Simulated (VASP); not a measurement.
# TaRu (P4/mmm) in VASP: notebook

TaRu is run at these levels: r2SCAN; tasks: single point.

All numbers are computed with VASP 6.6.1; they aren't measurements. Logs are shortened: lines on timing, memory, paths and dates and some standing lists are left out, and cuts for length are marked.

### 1 The cell of the first run

The structure is tetragonal, space group P4/mmm (No. 123). The conventional cell has a = 3.462 Å, b = 3.462 Å, c = 2.701 Å, α = 90.00°, β = 90.00°, γ = 90.00°. Within 3.6 Å of Ta (site symmetry 4/mmm) lie 6 Ta at 2.70 to 3.46 Å and 8 Ru at 2.80 Å. Ru (site symmetry 4/mmm) has 6 Ru at 2.70 to 3.46 Å and 8 Ta at 2.80 Å within 3.6 Å.

### 2 Single point, r2SCAN

The input, POSCAR:

```
TaRu
1.0
    3.4621870631      0.0000000000      0.0000000000
    0.0000000000      3.4621870631      0.0000000000
    0.0000000000      0.0000000000      2.7005059092
Ta Ru
1 1
Direct
    0.5000000000      0.5000000000      0.5000000000
    0.0000000000      0.0000000000      0.0000000000
```

The input, INCAR.step1:

```
SYSTEM = TaRu
  PREC = Accurate
  ENCUT = 520
  ISMEAR = 0
  SIGMA = 0.15
  LREAL = .FALSE.
  LASPH = .TRUE.
  NELM = 60
  NBANDS = 20
  GGA = PE
  ALGO = Normal
  EDIFF = 1E-4
  LWAVE = .TRUE.
  LCHARG = .FALSE.
```

The input, INCAR.step2:

```
SYSTEM = TaRu
  PREC = Accurate
  ENCUT = 520
  EDIFF = 1E-6
  ISMEAR = 0
  SIGMA = 0.15
  LREAL = .FALSE.
  LASPH = .TRUE.
  NELM = 60
  ALGO = Normal
  ISIF = 2
  LWAVE = .FALSE.
  LCHARG = .FALSE.
  METAGGA = R2SCAN
  LMIXTAU = .TRUE.
  NBANDS = 20
  ISTART = 1
```

The input, KPOINTS:

```
regular mesh
0
G
  16 16 16
  0 0 0
```

Potentials or basis: VASP PAW PBE potentials, release 64 (Ta_pv, Ru_pv).

Command:

```sh
cat potpaw_PBE.64/Ta_pv/POTCAR potpaw_PBE.64/Ru_pv/POTCAR > POTCAR
cp INCAR.step1 INCAR
mpirun -np 1 vasp_std > vasp.out
cp INCAR.step2 INCAR
mpirun -np 1 vasp_std > vasp.out
```

OUTCAR:

```text
SYSTEM = TaRu
   PREC = Accurate
   ENCUT = 520
   EDIFF = 1E-6
   ISMEAR = 0
   LREAL = .FALSE.
   LASPH = .TRUE.
   NELM = 60
   ISIF = 2
   METAGGA = R2SCAN
   ISTART = 1

 ion  position               nearest neighbor table
   1  0.500  0.500  0.500-   2 2.80   2 2.80   2 2.80   2 2.80   2 2.80   2 2.80   2 2.80   2 2.80

   2  0.000  0.000  0.000-   1 2.80   1 2.80   1 2.80   1 2.80   1 2.80   1 2.80   1 2.80   1 2.80

  LATTYP: Found a simple tetragonal cell.
 ALAT       =     3.4621870631
 C/A-ratio  =     0.7800000000

  Lattice vectors:

 A1 = (   3.4621870631,   0.0000000000,   0.0000000000)
 A2 = (   0.0000000000,   3.4621870631,   0.0000000000)
 A3 = (   0.0000000000,   0.0000000000,   2.7005059092)

Analysis of symmetry for initial positions (statically):
=====================================================================
 Subroutine PRICEL returns:
 Original cell was already a primitive cell.

 Routine SETGRP: Setting up the symmetry group for a
 simple tetragonal supercell.

 Subroutine GETGRP returns: Found 16 space group operations
 (whereof 16 operations were pure point group operations)
 out of a pool of 16 trial point group operations.

The static configuration has the point symmetry D_4h.

Analysis of symmetry for dynamics (positions and initial velocities):
=====================================================================
 Subroutine PRICEL returns:
 Original cell was already a primitive cell.

 Routine SETGRP: Setting up the symmetry group for a
 simple tetragonal supercell.

 Subroutine GETGRP returns: Found 16 space group operations
 (whereof 16 operations were pure point group operations)
 out of a pool of 16 trial point group operations.

The dynamic configuration has the point symmetry D_4h.

 Subroutine INISYM returns: Found 16 space group operations
 (whereof 16 operations are pure point group operations),
 and found     1 'primitive' translations

----------------------------------------------------------------------------------------

                                     Primitive cell

  volume of cell :      32.3703

  direct lattice vectors                    reciprocal lattice vectors
     3.462187063  0.000000000  0.000000000     0.288834769  0.000000000  0.000000000
     0.000000000  3.462187063  0.000000000     0.000000000  0.288834769  0.000000000
     0.000000000  0.000000000  2.700505909     0.000000000  0.000000000  0.370300986

  length of vectors
     3.462187063  3.462187063  2.700505909     0.288834769  0.288834769  0.370300986

  position of ions in fractional coordinates (direct lattice)
     0.500000000  0.500000000  0.500000000
     0.000000000  0.000000000  0.000000000

  ion indices of the primitive-cell ions
   primitive index   ion index
                 1           1
                 2           2

----------------------------------------------------------------------------------------

 KPOINTS: regular mesh

Automatic generation of k-mesh.
 Grid dimensions read from file:
 generate k-points for:   16   16   16

 Generating k-lattice:

  Cartesian coordinates                     Fractional coordinates (reciprocal lattice)
     0.018052173  0.000000000  0.000000000     0.062500000  0.000000000  0.000000000
     0.000000000  0.018052173  0.000000000     0.000000000  0.062500000  0.000000000
     0.000000000  0.000000000  0.023143812     0.000000000  0.000000000  0.062500000

  Length of vectors
     0.018052173  0.018052173  0.023143812

  Shift w.r.t. Gamma in fractional coordinates (k-lattice)
     0.000000000  0.000000000  0.000000000

 Subroutine IBZKPT returns following result:
 ===========================================

 Found    405 irreducible k-points:

 Following reciprocal coordinates:
            Coordinates               Weight
  0.000000  0.000000  0.000000      1.000000
  0.062500  0.000000  0.000000      4.000000
  0.125000  0.000000  0.000000      4.000000
  0.187500  0.000000  0.000000      4.000000
  0.250000  0.000000  0.000000      4.000000
  0.312500  0.000000  0.000000      4.000000
[... 16 lines left out ...]
  0.437500  0.125000  0.000000      8.000000
  0.500000  0.125000  0.000000      4.000000
 [... further k-points ...]
   k-points           NKPTS =    405   k-points in BZ     NKDIM =    405   number of bands    NBANDS=     20
   number of dos      NEDOS =    301   number of ions     NIONS =      2
   total plane-waves  NPLWV =  15680
   dimension x,y,z NGX =    28 NGY =   28 NGZ =   20
   dimension x,y,z NGXF=    56 NGYF=   56 NGZF=   40
   ions per type =               1   1
   NGX,Y,Z   is equivalent  to a cutoff of  13.44, 13.44, 12.31 a.u.
   NGXF,Y,Z  is equivalent  to a cutoff of  26.89, 26.89, 24.62 a.u.
 SYSTEM =  TaRu
   PREC   = accura    normal or accurate (medium, high low for compatibility)
   ISTART =      1    job   : 0-new  1-cont  2-samecut
   ICHARG =      0    charge: 1-file 2-atom 10-const
   ISPIN  =      1    spin polarized calculation?
   LNONCOLLINEAR =      F non collinear calculations
   LSORBIT =      F    spin-orbit coupling
   LASPH  =      T    aspherical Exc in radial PAW
   ENCUT  =  520.0 eV  38.22 Ry    6.18 a.u.   6.44  6.44  5.02*2*pi/ulx,y,z
   NELM   =     60;   NELMIN=  2; NELMDL=  0     # of ELM steps
   EDIFF  = 0.1E-05   stopping-criterion for ELM
   LREAL  =      F    real-space projection
[... 7 lines left out ...]
   TEBEG  =    0.0;   TEEND  =   0.0 temperature during run
   PSTRESS=    0.0 pullay stress
   NELECT =      25.0000    total number of electrons
   NUPDOWN=      -1.0000    fix difference up-down
   EMIN   =  10.00;   EMAX   =-10.00  energy-range for DOS
   EFERMI =   0.00;   METHOD = LEGACY
   ISMEAR =     0;   SIGMA  =   0.15  broadening in eV -4-tet -1-fermi 0-gaus
   EFERMI_NEDOS =   21; number of points for ismear=-14 and -15
   IALGO  =     38    algorithm
   IMIX   =      4    mixing-type and parameters
     AMIX     =   0.40;   BMIX     =  1.00
     AMIX_MAG =   1.60;   BMIX_MAG =  1.00
  volume/ion in A,a.u.               =      16.19       109.22
  Fermi-wavevector in a.u.,A,eV,Ry     =   1.502010  2.838387 30.695199  2.256033
  Thomas-Fermi vector in A             =   2.613306
   LORBIT       =      0    0 simple, 1 ext, 2 COOP (PROOUT), +10 PAW based schemes
   METAGGA = R2SCAN    functional components
   LHFCALC =     F    Hartree Fock is set to
   AEXX    =    0.0000 exact exchange contribution
   IVDW    =     0    specifies the selected vdW correction
   LEPSILON=     F    determine dielectric tensor
   LRPA    =     F    only Hartree local field effects (RPA)
 non-spin polarized calculation
 Gauss-broadening in eV      SIGMA  =   0.15
  energy-cutoff  :      520.00
  volume of cell :       32.37
 maximum number of plane-waves:       898
 NGX is ok and might be reduce to    28
   NGX = 13   NGY = 13   NGZ = 11

 number of electron      25.0000003 magnetization

 Free energy of the ion-electron system (eV)
  ---------------------------------------------------
  ext. energy  EPLUGINS =         0.00000000
  ---------------------------------------------------
  free energy    TOTEN  =       -74.08270644 eV

  energy without entropy =      -74.05485866  energy(sigma->0) =      -74.06878255

 E-fermi :   8.5590     XC(G=0): -14.2912

 val. band max:        8.5577257816   @ k =   0.3125   0.1875   0.1875
 cond. band min:       8.5611725314   @ k =   0.3125   0.2500   0.1875
 fundamental gap:      0.0034467498
 Fermi energy:         8.5589869521

 k-point     1 :       0.0000    0.0000    0.0000
  band No.  band energies     occupation
      1     -35.3624      2.00000
      2     -35.3624      2.00000
      3     -34.8475      2.00000
      4     -27.2121      2.00000
      5     -27.2121      2.00000
      6     -26.5120      2.00000
[... 12 lines left out ...]
     19      15.2107      0.00000
     20      17.8126      0.00000

 k-point     2 :       0.0625    0.0000    0.0000
  band No.  band energies     occupation
      1     -35.3637      2.00000
      2     -35.3618      2.00000
      3     -34.8473      2.00000
      4     -27.2186      2.00000
      5     -27.2130      2.00000
      6     -26.5120      2.00000
[... 12 lines left out ...]
     19      15.8268      0.00000
     20      17.8127      0.00000

 k-point     3 :       0.1250    0.0000    0.0000
  band No.  band energies     occupation
      1     -35.3672      2.00000
      2     -35.3602      2.00000
      3     -34.8467      2.00000
      4     -27.2372      2.00000
      5     -27.2155      2.00000
      6     -26.5120      2.00000
[... 12 lines left out ...]
     19      16.9463      0.00000
     20      17.8128      0.00000

 k-point     4 :       0.1875    0.0000    0.0000
  band No.  band energies     occupation
      1     -35.3726      2.00000
      2     -35.3577      2.00000
      3     -34.8458      2.00000
      4     -27.2649      2.00000
      5     -27.2192      2.00000
      6     -26.5120      2.00000
[... 12 lines left out ...]
     19      17.8129      0.00000
     20      18.1894      0.00000

 k-point     5 :       0.2500    0.0000    0.0000
  band No.  band energies     occupation
      1     -35.3790      2.00000
      2     -35.3548      2.00000
      3     -34.8448      2.00000
      4     -27.2974      2.00000
      5     -27.2237      2.00000
      6     -26.5121      2.00000
[... 12 lines left out ...]
     19      17.8129      0.00000
     20      19.4792      0.00000
[... 353 lines left out ...]
      6     -26.5112      2.00000
[... 12 lines left out ...]
     19      17.8126      0.00000
     20      19.5492      0.00000

 k-point    22 :       0.3750    0.1250    0.0000
  band No.  band energies     occupation
      1     -35.3935      2.00000
      2     -35.3582      2.00000
      3     -34.8424      2.00000
      4     -27.3500      2.00000
      5     -27.2443      2.00000
      6     -26.5110      2.00000
[... 12 lines left out ...]
     19      17.8127      0.00000
     20      19.5912      0.00000

 k-point    23 :       0.4375    0.1250    0.0000
  band No.  band energies     occupation
      1     -35.3972      2.00000
      2     -35.3576      2.00000
      3     -34.8418      2.00000
      4     -27.3659      2.00000
      5     -27.2462      2.00000
      6     -26.5108      2.00000
[... 12 lines left out ...]
     19      17.8127      0.00000
     20      19.5920      0.00000

 k-point    24 :       0.5000    0.1250    0.0000
  band No.  band energies     occupation
      1     -35.3985      2.00000
      2     -35.3573      2.00000
      3     -34.8416      2.00000
      4     -27.3714      2.00000
      5     -27.2468      2.00000
      6     -26.5108      2.00000
[... 12 lines left out ...]
     19      17.8127      0.00000
     20      19.5921      0.00000

 [... further k-points ...]

------------------------ aborting loop because EDIFF is reached ----------------------------------------

  FORCE on cell =-STRESS in cart. coord.  units (eV):
  Direction    XX          YY          ZZ          XY          YZ          ZX
  --------------------------------------------------------------------------------------
  -------------------------------------------------------------------------------------
  Total       -3.3056523     -3.3056523      5.7351978      0.0000000      0.0000000      0.0000000
  in kB     -163.6144162   -163.6144162    283.8656175      0.0000000      0.0000000      0.0000000
  external PRESSURE =     -14.4544050 kB  Pullay stress =       0.0000000 kB

 VOLUME and BASIS-vectors are now :
 -----------------------------------------------------------------------------
  energy-cutoff  :      520.00
  volume of cell :       32.37
      direct lattice vectors                 reciprocal lattice vectors
     3.462187063  0.000000000  0.000000000     0.288834769  0.000000000  0.000000000
     0.000000000  3.462187063  0.000000000     0.000000000  0.288834769  0.000000000
     0.000000000  0.000000000  2.700505909     0.000000000  0.000000000  0.370300986

 POSITION                                       TOTAL-FORCE (eV/Angst)
 -----------------------------------------------------------------------------------
      1.73109      1.73109      1.35025         0.000000      0.000000      0.000000
      0.00000      0.00000      0.00000         0.000000      0.000000      0.000000
 -----------------------------------------------------------------------------------
    total drift:                                0.000000      0.000000      0.000000

  FREE ENERGIE OF THE ION-ELECTRON SYSTEM (eV)
  ---------------------------------------------------
  free  energy   TOTEN  =       -74.0827064432 eV

  energy  without entropy=      -74.0548586587  energy(sigma->0) =      -74.06878255
```

Run time: 22 min. Hardware: 1 thread of Oxide Virtual Turin-like, shared host; peak memory 0.34 GiB.

What came out:

| Quantity | Value |
| --- | --- |
| Free energy | -74.0827 eV |
| Pressure | -1.4 GPa |
| Band gap on the k mesh | zero (an odd number of electrons rules out a gap without spin polarisation) |

Stress tensor (GPa, compression positive):
```
-16.36   0.00   0.00
  0.00 -16.36   0.00
  0.00   0.00  28.39
```

Caveat: the stress differs along the axes, from -16 to 28 GPa; the PAW data sets were made with another functional, which shifts forces and pressure a little; spin-orbit coupling is left out, which moves the levels of the heavy elements.

### 3 Single point, r2SCAN

The input, POSCAR:

```
TaRu
1.0
    2.9201216624      0.0000000000      0.0000000000
    0.0000000000      2.9201216624      0.0000000000
    0.0000000000      0.0000000000      3.7961581611
Ta Ru
1 1
Direct
    0.5000000000      0.5000000000      0.5000000000
    0.0000000000      0.0000000000      0.0000000000
```

The input, INCAR.step1:

```
PREC = Accurate ; ENCUT = 520
ISMEAR = 0 ; SIGMA = 0.15
LREAL = F ; LASPH = T
NELM = 100 ; NBANDS = 20
GGA = PE ; ALGO = Normal
EDIFF = 1E-4 ; LWAVE = T
LCHARG = F
```

The input, INCAR.step2:

```
PREC = Accurate ; ENCUT = 520
EDIFF = 1E-6 ; ISMEAR = 0
SIGMA = 0.15 ; LREAL = F
LASPH = T ; NELM = 100
ALGO = Normal ; ISIF = 2
LWAVE = F ; LCHARG = T
METAGGA = R2SCAN ; LMIXTAU = T
LELF = T ; LVHAR = T
NBANDS = 20 ; ISTART = 1
```

The input, KPOINTS:

```
regular mesh
0
Gamma
  16 16 16
```

Potentials or basis: VASP PAW PBE potentials, release 64 (Ta_pv, Ru_pv).

Command:

```sh
cat potpaw_PBE.64/Ta_pv/POTCAR potpaw_PBE.64/Ru_pv/POTCAR > POTCAR
cp INCAR.step1 INCAR
mpirun -np 1 vasp_std > vasp.out
cp INCAR.step2 INCAR
mpirun -np 1 vasp_std > vasp.out
```

OUTCAR:

```text
PREC = Accurate
   ENCUT = 520
   EDIFF = 1E-6
   ISMEAR = 0
   LREAL = F
   LASPH = T
   NELM = 100
   ISIF = 2
   METAGGA = R2SCAN
   ISTART = 1

 ion  position               nearest neighbor table
   1  0.500  0.500  0.500-   2 2.80   2 2.80   2 2.80   2 2.80   2 2.80   2 2.80   2 2.80   2 2.80

   2  0.000  0.000  0.000-   1 2.80   1 2.80   1 2.80   1 2.80   1 2.80   1 2.80   1 2.80   1 2.80

  LATTYP: Found a simple tetragonal cell.
 ALAT       =     2.9201216624
 C/A-ratio  =     1.3000000000

  Lattice vectors:

 A1 = (   2.9201216624,   0.0000000000,   0.0000000000)
 A2 = (   0.0000000000,   2.9201216624,   0.0000000000)
 A3 = (   0.0000000000,   0.0000000000,   3.7961581611)

Analysis of symmetry for initial positions (statically):
=====================================================================
 Subroutine PRICEL returns:
 Original cell was already a primitive cell.

 Routine SETGRP: Setting up the symmetry group for a
 simple tetragonal supercell.

[... 161 lines left out ...]
  ext. energy  EPLUGINS =         0.00000000
  ---------------------------------------------------
  free energy    TOTEN  =       -74.44714759 eV

  energy without entropy =      -74.42026992  energy(sigma->0) =      -74.43370876

 E-fermi :   8.3784     XC(G=0): -14.3285

 val. band max:        8.3765200410   @ k =   0.0625   0.0000   0.0625
 cond. band min:       8.3821166024   @ k =   0.4375   0.3125   0.3750
 fundamental gap:      0.0055965614
 Fermi energy:         8.3784215301

 k-point     1 :       0.0000    0.0000    0.0000
  band No.  band energies     occupation
      1     -35.3880      2.00000
      2     -35.1706      2.00000
      3     -35.1706      2.00000
      4     -27.2905      2.00000
      5     -26.9910      2.00000
      6     -26.9910      2.00000
[... 541 lines left out ...]
     19      17.6658      0.00000
     20      19.3178      0.00000

 [... further k-points ...]

------------------------ aborting loop because EDIFF is reached ----------------------------------------

  FORCE on cell =-STRESS in cart. coord.  units (eV):
  Direction    XX          YY          ZZ          XY          YZ          ZX
  --------------------------------------------------------------------------------------
  -------------------------------------------------------------------------------------
  Total        0.1262430      0.1262430     -3.8019731      0.0000000      0.0000000      0.0000000
  in kB        6.2484400      6.2484400   -188.1799882      0.0000000      0.0000000      0.0000000
  external PRESSURE =     -58.5610360 kB  Pullay stress =       0.0000000 kB

 VOLUME and BASIS-vectors are now :
 -----------------------------------------------------------------------------
  energy-cutoff  :      520.00
  volume of cell :       32.37
      direct lattice vectors                 reciprocal lattice vectors
     2.920121662  0.000000000  0.000000000     0.342451485  0.000000000  0.000000000
     0.000000000  2.920121662  0.000000000     0.000000000  0.342451485  0.000000000
     0.000000000  0.000000000  3.796158161     0.000000000  0.000000000  0.263424219

 POSITION                                       TOTAL-FORCE (eV/Angst)
 -----------------------------------------------------------------------------------
      1.46006      1.46006      1.89808         0.000000      0.000000      0.000000
      0.00000      0.00000      0.00000         0.000000      0.000000      0.000000
 -----------------------------------------------------------------------------------
    total drift:                                0.000000      0.000000     -0.000000

  FREE ENERGIE OF THE ION-ELECTRON SYSTEM (eV)
  ---------------------------------------------------
  free  energy   TOTEN  =       -74.4471475948 eV

  energy  without entropy=      -74.4202699239  energy(sigma->0) =      -74.43370876
```

OSZICAR.step1:

```text
N       E                     dE             d eps       ncg     rms          rms(c)
DAV:   1     0.228290546537E+03    0.22829E+03   -0.14152E+04 16200   0.128E+03
DAV:   2    -0.170150676929E+02   -0.24531E+03   -0.24008E+03 17672   0.395E+02
DAV:   3    -0.225758680538E+02   -0.55608E+01   -0.55038E+01 19040   0.613E+01
DAV:   4    -0.226188686888E+02   -0.43001E-01   -0.42951E-01 19136   0.544E+00
DAV:   5    -0.226196883176E+02   -0.81963E-03   -0.81942E-03 20152   0.643E-01    0.166E+01
DAV:   6    -0.216480557194E+02    0.97163E+00   -0.13959E+00 18588   0.108E+01    0.685E+00
DAV:   7    -0.214858943385E+02    0.16216E+00   -0.73390E-01 18596   0.582E+00    0.156E+00
DAV:   8    -0.214590192510E+02    0.26875E-01   -0.22173E-01 18804   0.242E+00    0.868E-01
DAV:   9    -0.214537785525E+02    0.52407E-02   -0.13137E-02 19108   0.887E-01    0.231E-01
DAV:  10    -0.214537129881E+02    0.65564E-04   -0.41564E-04 19796   0.179E-01
   1 F= -.21453713E+02 E0= -.21439244E+02  d E =-.289381E-01
```

Run time: 21 min. Hardware: 1 thread of Oxide Virtual Turin-like, shared host; peak memory 0.33 GiB.

What came out:

```
Free energy            : -74.4471 eV
Pressure               : -5.9 GPa
Band gap on the k mesh : zero (an odd number of electrons rules out a gap without spin polarisation)
```

Stress tensor (GPa, compression positive):
```
  0.62   0.00   0.00
  0.00   0.62   0.00
  0.00   0.00 -18.82
```

Caveat: the stress differs along the axes, from -19 to 1 GPa; the PAW data sets were made with another functional, which shifts forces and pressure a little; spin-orbit coupling is left out, which moves the levels of the heavy elements.
